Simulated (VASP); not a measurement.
# ScPt (P4mm) in VASP: notebook, part 2 of 2

VASP 6.6.1. Earlier steps stand in the parts before.

## (4) Single point, PBEsol

The input, INCAR:

```
SYSTEM = ScPt
PREC = Accurate
ENCUT = 520
EDIFF = 1E-6
ISMEAR = 0
SIGMA = 0.15
LREAL = .FALSE.
LASPH = .TRUE.
NELM = 60
ALGO = Fast
ISIF = 2
LWAVE = .FALSE.
LCHARG = .TRUE.
GGA = PS
LELF = .TRUE.
LVHAR = .TRUE.
NBANDS = 18
```

The input, KPOINTS:

```
Automatic mesh
0
G
  14 14 14
  0 0 0
```

The input, POSCAR:

```
ScPt
1.0
    3.2700000000      0.0000000000      0.0000000000
    0.0000000000      3.2700000000      0.0000000000
    0.0000000000      0.0000000000      3.2700000000
Sc Pt
1 1
Direct
    0.4770642202      0.5000000000      0.5000000000
    0.0000000000      0.0000000000      0.0000000000
```

Potentials or basis: VASP PAW PBE potentials, release 64 (Sc_sv, Pt).

Launch:

```
$ cat potpaw_PBE.64/Sc_sv/POTCAR potpaw_PBE.64/Pt/POTCAR > POTCAR
$ mpirun -np 1 vasp_std > vasp.out
```

OUTCAR:

```text
SYSTEM = ScPt
   PREC = Accurate
   ENCUT = 520
   EDIFF = 1E-6
   ISMEAR = 0
   LREAL = .FALSE.
   LASPH = .TRUE.
   NELM = 60
   ISIF = 2
   GGA = PS

 ion  position               nearest neighbor table
   1  0.477  0.500  0.500-   2 2.79   2 2.79   2 2.79   2 2.79   2 2.88   2 2.88   2 2.88   2 2.88

   2  0.000  0.000  0.000-   1 2.79   1 2.79   1 2.79   1 2.79   1 2.88   1 2.88   1 2.88   1 2.88

  LATTYP: Found a simple cubic cell.
 ALAT       =     3.2700000000

  Lattice vectors:

 A1 = (   3.2700000000,   0.0000000000,   0.0000000000)
 A2 = (   0.0000000000,   3.2700000000,   0.0000000000)
 A3 = (   0.0000000000,   0.0000000000,   3.2700000000)

Analysis of symmetry for initial positions (statically):
=====================================================================
 Subroutine PRICEL returns:
 Original cell was already a primitive cell.

 Routine SETGRP: Setting up the symmetry group for a
 simple cubic supercell.

 Subroutine GETGRP returns: Found  8 space group operations
 (whereof  8 operations were pure point group operations)
 out of a pool of 48 trial point group operations.

The static configuration has the point symmetry C_4v.

Analysis of symmetry for dynamics (positions and initial velocities):
=====================================================================
 Subroutine PRICEL returns:
 Original cell was already a primitive cell.

 Routine SETGRP: Setting up the symmetry group for a
 simple cubic supercell.

 Subroutine GETGRP returns: Found  8 space group operations
 (whereof  8 operations were pure point group operations)
 out of a pool of 48 trial point group operations.

The dynamic configuration has the point symmetry C_4v.

 Subroutine INISYM returns: Found  8 space group operations
 (whereof  8 operations are pure point group operations),
 and found     1 'primitive' translations

----------------------------------------------------------------------------------------

                                     Primitive cell

  volume of cell :      34.9658
[... 103 lines left out ...]
   EFERMI =   0.00;   METHOD = LEGACY
   ISMEAR =     0;   SIGMA  =   0.15  broadening in eV -4-tet -1-fermi 0-gaus
   EFERMI_NEDOS =   21; number of points for ismear=-14 and -15
   IALGO  =     68    algorithm
   IMIX   =      4    mixing-type and parameters
     AMIX     =   0.40;   BMIX     =  1.00
     AMIX_MAG =   1.60;   BMIX_MAG =  1.00
  volume/ion in A,a.u.               =      17.48       117.98
  Fermi-wavevector in a.u.,A,eV,Ry     =   1.381233  2.610151 25.957245  1.907804
  Thomas-Fermi vector in A             =   2.506036
   LORBIT       =      0    0 simple, 1 ext, 2 COOP (PROOUT), +10 PAW based schemes
   GGA     = PS    functional components
   LHFCALC =     F    Hartree Fock is set to
   AEXX    =    0.0000 exact exchange contribution
   IVDW    =     0    specifies the selected vdW correction
   LEPSILON=     F    determine dielectric tensor
   LRPA    =     F    only Hartree local field effects (RPA)
 non-spin polarized calculation
 RMM-DIIS sequential band-by-band and
 Gauss-broadening in eV      SIGMA  =   0.15
  energy-cutoff  :      520.00
  volume of cell :       34.97
 maximum number of plane-waves:       968
   NGX = 13   NGY = 13   NGZ = 13

 number of electron      20.9999993 magnetization

 Free energy of the ion-electron system (eV)
  ---------------------------------------------------
  ext. energy  EPLUGINS =         0.00000000
  ---------------------------------------------------
  free energy    TOTEN  =       -15.97027538 eV

  energy without entropy =      -15.95804635  energy(sigma->0) =      -15.96416087

 E-fermi :   7.8702     XC(G=0): -12.1114

 val. band max:        7.8346859734   @ k =   0.0714   0.5000   0.4286
 cond. band min:       7.8957640030   @ k =   0.4286   0.0000   0.0000
 fundamental gap:      0.0610780296
 Fermi energy:         7.8702038774

 k-point     1 :       0.0000    0.0000    0.0000
  band No.  band energies     occupation
      1     -41.6895      2.00000
      2     -20.3120      2.00000
      3     -20.3101      2.00000
      4     -20.3101      2.00000
      5      -0.2445      2.00000
      6       2.6545      2.00000
[... 481 lines left out ...]
      5       1.1733      2.00000
      6       3.1576      2.00000
[... 10 lines left out ...]
     17      17.9748      0.00000
     18      18.6783      0.00000

 [... further k-points ...]
[... 5 lines left out ...]
  --------------------------------------------------------------------------------------
  -------------------------------------------------------------------------------------
  Total       -0.2282464     -0.2107775     -0.2107775      0.0000000      0.0000000      0.0000000
  in kB      -10.4585428     -9.6580958     -9.6580958      0.0000000      0.0000000      0.0000000
  external PRESSURE =      -9.9249115 kB  Pullay stress =       0.0000000 kB

 VOLUME and BASIS-vectors are now :
 -----------------------------------------------------------------------------
  energy-cutoff  :      520.00
  volume of cell :       34.97
      direct lattice vectors                 reciprocal lattice vectors
     3.270000000  0.000000000  0.000000000     0.305810398  0.000000000  0.000000000
     0.000000000  3.270000000  0.000000000     0.000000000  0.305810398  0.000000000
     0.000000000  0.000000000  3.270000000     0.000000000  0.000000000  0.305810398

 POSITION                                       TOTAL-FORCE (eV/Angst)
 -----------------------------------------------------------------------------------
      1.56000      1.63500      1.63500         0.271455     -0.000000     -0.000000
      0.00000      0.00000      0.00000        -0.271455      0.000000      0.000000
 -----------------------------------------------------------------------------------
    total drift:                               -0.001447      0.000000     -0.000000

  FREE ENERGIE OF THE ION-ELECTRON SYSTEM (eV)
  ---------------------------------------------------
  free  energy   TOTEN  =       -15.9702753842 eV

  energy  without entropy=      -15.9580463511  energy(sigma->0) =      -15.96416087
```

OSZICAR:

```text
N       E                     dE             d eps       ncg     rms          rms(c)
DAV:   1     0.193889431177E+03    0.19389E+03   -0.10438E+04 10616   0.121E+03
DAV:   2    -0.806037510747E+01   -0.20195E+03   -0.19501E+03 10606   0.363E+02
DAV:   3    -0.171820129725E+02   -0.91216E+01   -0.86854E+01 13074   0.851E+01
DAV:   4    -0.173943382936E+02   -0.21233E+00   -0.21158E+00 14488   0.132E+01
DAV:   5    -0.173979157655E+02   -0.35775E-02   -0.35772E-02 13544   0.146E+00    0.102E+01
RMM:   6    -0.161665286009E+02    0.12314E+01   -0.11721E+00 11287   0.123E+01    0.430E+00
RMM:   7    -0.159929409857E+02    0.17359E+00   -0.16332E+00 14107   0.979E+00    0.120E+00
RMM:   8    -0.159763132328E+02    0.16628E-01   -0.93919E-02 13710   0.332E+00    0.673E-01
RMM:   9    -0.159708732395E+02    0.54400E-02   -0.25613E-02 12439   0.157E+00    0.405E-01
RMM:  10    -0.159703006686E+02    0.57257E-03   -0.38952E-03 13743   0.537E-01    0.799E-02
RMM:  11    -0.159702841553E+02    0.16513E-04   -0.44411E-04 14669   0.197E-01    0.497E-02
RMM:  12    -0.159702763244E+02    0.78309E-05   -0.11616E-04 13983   0.870E-02    0.156E-02
RMM:  13    -0.159702757972E+02    0.52725E-06   -0.17564E-05 12773   0.412E-02    0.717E-03
RMM:  14    -0.159702753842E+02    0.41291E-06   -0.36805E-06 10387   0.198E-02
   1 F= -.15970275E+02 E0= -.15964161E+02  d E =-.122290E-01
```

stdout:

```text
POSCAR found type information on POSCAR ScPt
 POSCAR found :  2 types and       2 ions
 scaLAPACK will be used
 -----------------------------------------------------------------------------
|                                                                             |
|                                                                             |
|     You enforced a specific xc type in the INCAR file but a different       |
|     I HOPE YOU KNOW WHAT YOU ARE DOING!                                     |
|                                                                             |
 -----------------------------------------------------------------------------

 LDA part: xc-table for (Slater+PW92), standard interpolation
 POSCAR, INCAR and KPOINTS ok, starting setup
 FFT: planning ... GRIDC
 FFT: planning ... GRID_SOFT
 FFT: planning ... GRID
 WAVECAR not read
 entering main loop
```

It took 66 s on 1 thread of Intel Xeon 6975P-C (Granite Rapids), shared host; peak memory 0.29 GiB.

Results:

```yaml
Free_energy: -15.9703 eV
Pressure: -1.0 GPa
Largest_force: 0.271 eV/Å
```

Forces in eV/Å, atoms in the order of the input:
```
Sc   0.271  0.000  0.000
Pt  -0.271  0.000  0.000
```

Levels at points of the mesh, in eV from the Fermi level:
```csv
k point,band 8,band 9,band 10,band 11,band 12,band 13
"(0.00, 0.00, 0.00)",-2.82,-2.80,-2.80,1.46,1.51,3.51
"(0.50, 0.00, 0.00)",-3.20,-3.20,-2.42,-0.88,-0.06,1.23
"(0.00, 0.50, 0.00)",-3.21,-3.21,-2.42,-0.88,-0.05,1.25
"(0.50, 0.50, 0.00)",-3.86,-1.56,-0.78,0.28,0.30,2.03
"(0.00, 0.50, 0.50)",-3.85,-1.57,-0.80,0.30,0.30,1.99
"(0.50, 0.50, 0.50)",-1.51,-1.51,-1.39,-1.38,-1.38,3.08
```

Caveat: the cell differs from its parent crystal (all Sc atoms moved +0.075 Å, as atom 1 towards its neighbour atom 1 (Sc) at 3.270 Å); the PAW data sets were made with another functional, which shifts forces and pressure a little; spin-orbit coupling is left out, which moves the levels of the heavy elements.

## (5) Single point, PBEsol

The input, INCAR:

```
PREC     = Accurate       # precision mode
ENCUT    = 520            # plane-wave cutoff, eV
EDIFF    = 1E-7           # SCF threshold, eV
ISMEAR   = 0              # smearing method
SIGMA    = 0.15           # smearing width, eV
LREAL    = F              # projectors in reciprocal space
LASPH    = T              # aspherical terms in the spheres
NELM     = 100            # most SCF steps
ALGO     = Fast           # electronic algorithm
ISIF     = 2              # what is computed and relaxed
LWAVE    = F              # write WAVECAR
LCHARG   = F              # write CHGCAR
GGA      = PS             # functional
NBANDS   = 18             # bands
```

The input, KPOINTS:

```
Automatic mesh
0
Gamma
  14 14 14
```

Changes to POSCAR since step 4:

```diff
@@ -8,3 +8,3 @@
 Direct
-    0.4770642202      0.5000000000      0.5000000000
+    0.4923547401      0.5000000000      0.5000000000
     0.0000000000      0.0000000000      0.0000000000
```

Potentials or basis: VASP PAW PBE potentials, release 64 (Sc_sv, Pt).

Launch:

```
$ cat potpaw_PBE.64/Sc_sv/POTCAR potpaw_PBE.64/Pt/POTCAR > POTCAR
$ mpirun -np 1 vasp_std > vasp.out
```

OUTCAR:

```text
PREC = Accurate
   ENCUT = 520
   EDIFF = 1E-7
   ISMEAR = 0
   LREAL = F
   LASPH = T
   NELM = 100
   ISIF = 2
   GGA = PS

 ion  position               nearest neighbor table
   1  0.492  0.500  0.500-   2 2.82   2 2.82   2 2.82   2 2.82   2 2.85   2 2.85   2 2.85   2 2.85

   2  0.000  0.000  0.000-   1 2.82   1 2.82   1 2.82   1 2.82   1 2.85   1 2.85   1 2.85   1 2.85

  LATTYP: Found a simple cubic cell.
 ALAT       =     3.2700000000

  Lattice vectors:

[... 191 lines left out ...]
      4     -20.3156      2.00000
      5      -0.2464      2.00000
      6       2.6645      2.00000
[... 481 lines left out ...]
      5       1.1725      2.00000
      6       3.1705      2.00000
[... 10 lines left out ...]
     17      17.9782      0.00000
     18      18.6802      0.00000

 [... further k-points ...]
[... 5 lines left out ...]
  --------------------------------------------------------------------------------------
  -------------------------------------------------------------------------------------
  Total       -0.2648418     -0.2630522     -0.2630522      0.0000000      0.0000000      0.0000000
  in kB      -12.1353923    -12.0533927    -12.0533927      0.0000000      0.0000000      0.0000000
  external PRESSURE =     -12.0807259 kB  Pullay stress =       0.0000000 kB

 VOLUME and BASIS-vectors are now :
 -----------------------------------------------------------------------------
  energy-cutoff  :      520.00
  volume of cell :       34.97
      direct lattice vectors                 reciprocal lattice vectors
     3.270000000  0.000000000  0.000000000     0.305810398  0.000000000  0.000000000
     0.000000000  3.270000000  0.000000000     0.000000000  0.305810398  0.000000000
     0.000000000  0.000000000  3.270000000     0.000000000  0.000000000  0.305810398

 POSITION                                       TOTAL-FORCE (eV/Angst)
 -----------------------------------------------------------------------------------
      1.61000      1.63500      1.63500         0.090103     -0.000000      0.000000
      0.00000      0.00000      0.00000        -0.090103      0.000000     -0.000000
 -----------------------------------------------------------------------------------
    total drift:                               -0.000360     -0.000000     -0.000001

  FREE ENERGIE OF THE ION-ELECTRON SYSTEM (eV)
  ---------------------------------------------------
  free  energy   TOTEN  =       -15.9792934564 eV

  energy  without entropy=      -15.9668880266  energy(sigma->0) =      -15.97309074
```

It took 58 s on 1 thread of Intel Xeon 6975P-C (Granite Rapids), shared host; peak memory 0.29 GiB.

Results:

- Free energy: -15.9793 eV
- Pressure: -1.2 GPa
- Largest force: 0.090 eV/Å

Forces on the atoms (eV/Å):
```
Sc   0.090  0.000  0.000
Pt  -0.090  0.000  0.000
```

Caveat: the cell differs from its parent crystal (all Sc atoms moved +0.025 Å, as atom 1 towards its neighbour atom 1 (Sc) at 3.270 Å); the PAW data sets were made with another functional, which shifts forces and pressure a little; spin-orbit coupling is left out, which moves the levels of the heavy elements.
